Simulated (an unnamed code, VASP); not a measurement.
# Cross-check of CdFe between VASP and the unnamed code, part 2 of 2

Wanted: the spread between two codes on one cell, functional and k mesh. The cell is invented: As first built, before any earlier steps moved the atoms (in the runner's words): it takes the MgCd structure with some of its atoms replaced by other elements, volume scaled by an estimate. It may not be a known or stable phase. The cell is taken from a series of runs on this material, whose earlier steps may have relaxed, scaled, displaced or heated it; both programs get it as it stands.

VASP 6.6.1 and the unnamed code.

So far. Step 2 (unnamed code: single point, PBE): The run ends at a pressure of 0.35 GPa, with forces up to 0.060 eV/Å.

### 3. VASP: single point, PBE (continued)

Level of this step: PBE, spin-polarised from a ferromagnetic start; plane waves and PAW (Cd_sv_GW, Fe_sv_GW); invented cell (VASP).

Numbers of over 12 decimals in the logs are rounded to 6 here.

From OUTCAR (step 3):

```text
ion  position               nearest neighbor table
   1  0.667  0.333  0.849-
   2  0.333  0.667  0.151-
   3  0.333  0.667  0.592-   4 2.38   4 2.38   4 2.38
   4  0.667  0.333  0.408-   3 2.38   3 2.38   3 2.38

  LATTYP: Found a hexagonal cell.
 ALAT       =     2.9397795890
 C/A-ratio  =     3.0629820992

 Subroutine GETGRP returns: Found 12 space group operations
 (whereof 12 operations were pure point group operations)

The static configuration has the point symmetry D_3d.

 Found     36 irreducible k-points:

   k-points           NKPTS =     36   k-points in BZ     NKDIM =     36   number of bands    NBANDS=     46

   dimension x,y,z NGX =    24 NGY =   24 NGZ =   80
   dimension x,y,z NGXF=    48 NGYF=   48 NGZF=  160

   ENCUT  =  630.0 eV  46.30 Ry    6.80 a.u.   6.02  6.02 18.43*2*pi/ulx,y,z

   NELECT =      72.0000    total number of electrons

 k-points in reciprocal lattice and weights: Automatic mesh
   0.00000000  0.00000000  0.00000000       0.003
   0.10000000  0.00000000  0.00000000       0.020
   0.20000000  0.00000000  0.00000000       0.020
   0.30000000  0.00000000  0.00000000       0.020
   0.40000000  0.00000000  0.00000000       0.020
   0.50000000  0.00000000  0.00000000       0.010
   0.10000000  0.10000000  0.00000000       0.020
   0.20000000  0.10000000  0.00000000       0.040
   0.30000000  0.10000000  0.00000000       0.040
[...]
0.40000000  0.20000000  0.33333333       0.040
   0.30000000  0.30000000  0.33333333       0.040

 average (electrostatic) potential at core
       1 -88.2158       2 -88.2158       3 -82.8630       4 -82.8630

 E-fermi :   7.0205

 spin component 1
 k-point     1 :       0.0000    0.0000    0.0000
  band No.  band energies     occupation
    ...
     36       5.6501      1.00000
     37       5.6501      1.00000
     38       6.4752      0.99998
     39       6.4752      0.99998
     40       7.0027      0.58816
     41       8.7470      0.00000
     42      17.6521      0.00000
     43      17.7056      0.00000
     44      21.2187      0.00000
     45      21.7379      0.00000
    ...

 k-point     2 :       0.1000    0.0000    0.0000
  band No.  band energies     occupation
    ...
     35       5.1539      1.00000
     36       5.6074      1.00000
     37       5.6495      1.00000
     38       6.0370      1.00000
     39       6.4853      0.99998
     40       7.6164      0.00001
     41       8.9270      0.00000
     42      17.8621      0.00000
     43      17.9071      0.00000
     44      19.2725      0.00000
    ...

 k-point     3 :       0.2000    0.0000    0.0000
  band No.  band energies     occupation
    ...
     35       5.3626      1.00000
     36       5.4884      1.00000
     37       5.6847      1.00000
     38       5.7513      1.00000
     39       6.4994      0.99997
     40       8.6552      0.00000
     41       9.4595      0.00000
     42      15.5541      0.00000
     43      17.3998      0.00000
     44      17.9120      0.00000
    ...

 k-point     4 :       0.3000    0.0000    0.0000
  band No.  band energies     occupation
    ...
     35       5.1611      1.00000
     36       5.6014      1.00000
     37       5.7914      1.00000
     38       5.9231      1.00000
     39       6.4973      0.99997
     40       9.9830      0.00000
     41      10.2884      0.00000
     42      12.0023      0.00000
     43      14.0353      0.00000
     44      14.7931      0.00000
    ...

 k-point     5 :       0.4000    0.0000    0.0000
  band No.  band energies     occupation
    ...
     35       5.5872      1.00000
     36       5.8680      1.00000
     37       5.9093      1.00000
     38       6.3413      1.00000
     39       6.4963      0.99997
     40       8.8617      0.00000
     41      10.3505      0.00000
     42      11.1158      0.00000
     43      11.7174      0.00000
     44      13.0590      0.00000
    ...

 k-point     6 :       0.5000    0.0000    0.0000
  band No.  band energies     occupation
    ...
     35       5.7716      1.00000
     36       6.0879      1.00000
     37       6.3232      1.00000
     38       6.5082      0.99996
     39       6.5511      0.99992
     40       7.6916      0.00000
     41       9.2778      0.00000
     42       9.3833      0.00000
     43      12.9168      0.00000
     44      14.1401      0.00000
    ...

  Total       -0.3369145     -0.3369145     -0.2172445      0.0000000      0.0000000      0.0000000
  in kB       -8.0096011     -8.0096018     -5.1646397      0.0000000      0.0000000      0.0000000
  external PRESSURE =      -7.0612809 kB  Pullay stress =       0.0000000 kB

  energy-cutoff  :      630.00
  volume of cell :       67.39
      direct lattice vectors                 reciprocal lattice vectors
     2.939779589  0.000000000  0.000000000     0.340161556  0.196392358  0.000000000
    -1.469889795  2.545923907  0.000000000     0.000000000  0.392784716  0.000000000
     0.000000000  0.000000000  9.004492257     0.000000000  0.000000000  0.111055679

 POSITION                                       TOTAL-FORCE (eV/Angst)
 -----------------------------------------------------------------------------------
      1.46989      0.84864      7.64916         0.000000      0.000000     -0.009353
     -0.00000      1.69728      1.35534        -0.000000     -0.000000      0.009353
     -0.00000      1.69728      5.33506        -0.000000      0.000000      0.062794
      1.46989      0.84864      3.66943         0.000000     -0.000000     -0.062794
 -----------------------------------------------------------------------------------
    total drift:                                0.000000     -0.000000     -0.000000

  FREE ENERGIE OF THE ION-ELECTRON SYSTEM (eV)
  ---------------------------------------------------
  free  energy   TOTEN  =       -19.5357948493 eV

  energy  without entropy=      -19.5086749145  energy(sigma->0) =      -19.52223488

 total charge
# of ion       s       p       d       f       tot
--------------------------------------------------
    1        2.347   6.245   9.110   0.004  17.706
    2        2.347   6.245   9.110   0.004  17.706
    3        2.176   6.254   5.748   0.005  14.182
    4        2.176   6.254   5.748   0.005  14.182
--------------------------------------------------
tot          9.046  24.997  29.716   0.017  63.776

 magnetization (x)
# of ion       s       p       d       f       tot
--------------------------------------------------
    1       -0.011  -0.009   0.005   0.000  -0.014
    2       -0.011  -0.009   0.005   0.000  -0.014
    3        0.001  -0.011   2.621   0.001   2.612
    4        0.001  -0.011   2.621   0.001   2.612
--------------------------------------------------
tot         -0.020  -0.039   5.253   0.002   5.196

[... 6 further parts left out ...]
```

LASPH is off, so gradient terms of the non-spherical density inside the spheres are left out; for open d or f shells this can shift gaps and moments.

### 4. Differences

Known differences besides the potentials themselves: VASP starts from the moments at which the unnamed code ended; the cutoff is 420 eV in the unnamed code and 630 eV in VASP; VASP leaves aspherical gradient terms in its spheres out (LASPH is not set), the unnamed code keeps them; site moments are counted in spheres of each program's own size. Total energies have different zeros and are not compared.

Both answers:

```tsv
quantity	unnamed code	VASP	difference
pressure (GPa)	0.35	-0.71	+1.05
pressure without the unnamed code's Pulay correction (GPa)	0.27	-0.71	+0.98
total moment (μB)	5.17	5.20	-0.02
moment on Fe3 (μB)	2.60	2.61	-0.01
moment on Fe4 (μB)	2.60	2.61	-0.01
```

Forces (eV/Å; atoms numbered as in POSCAR):

```tsv
atom	unnamed code x, y, z	VASP x, y, z
Cd1	0.000, 0.000, -0.003	0.000, 0.000, -0.009
Cd2	0.000, 0.000, 0.003	0.000, 0.000, 0.009
Fe3	0.000, 0.000, 0.060	0.000, 0.000, 0.063
Fe4	0.000, 0.000, -0.060	0.000, 0.000, -0.063
```

The forces differ by 2.9 meV/Å r.m.s., which is 11.1 % of the r.m.s. force of 0.03 eV/Å (both taken over all components). The unnamed code's pressure holds a Pulay correction of 0.07 GPa; VASP's holds none.

### 5. What came out

| Quantity | Value |
| --- | --- |
| difference in pressure (single point, PBE) | 1.1 GPa |

What this shows: The difference in pressure is 1.1 GPa (single point, PBE), beyond the 1 GPa picked in this series as the mark of a large difference. What causes the difference of the single point, PBE pair stays open here. Such differences can come from data sets, numerical settings and the points named under the comparisons, not from the functional's error against experiment.

Run times and hardware (SCF, PBE, spin-polarised, CdFe, 4 atoms, k-mesh 10×10×3), on shared hosts:

| program | cutoff | hardware | wall time |
| --- | --- | --- | --- |
| VASP | 630 eV | 2 MPI ranks of AMD EPYC 7R43 (Zen 3) | not given |
| unnamed code | 420 eV | 2 threads of Arm Neoverse N1 | 15 s |

[Lines on the potential files, build, host, timing and source positions are cut from VASP's logs without a mark.]

[Logs are printed without paths, hosts, clocks, repeated set-up lines and the standing remarks that a program may print on its own settings, such as how far it seeks lower states.]

[Hosts, paths, dates, database ids (printed as entryN), source tags and the programs' standing remarks are cut or masked in the printed files.]
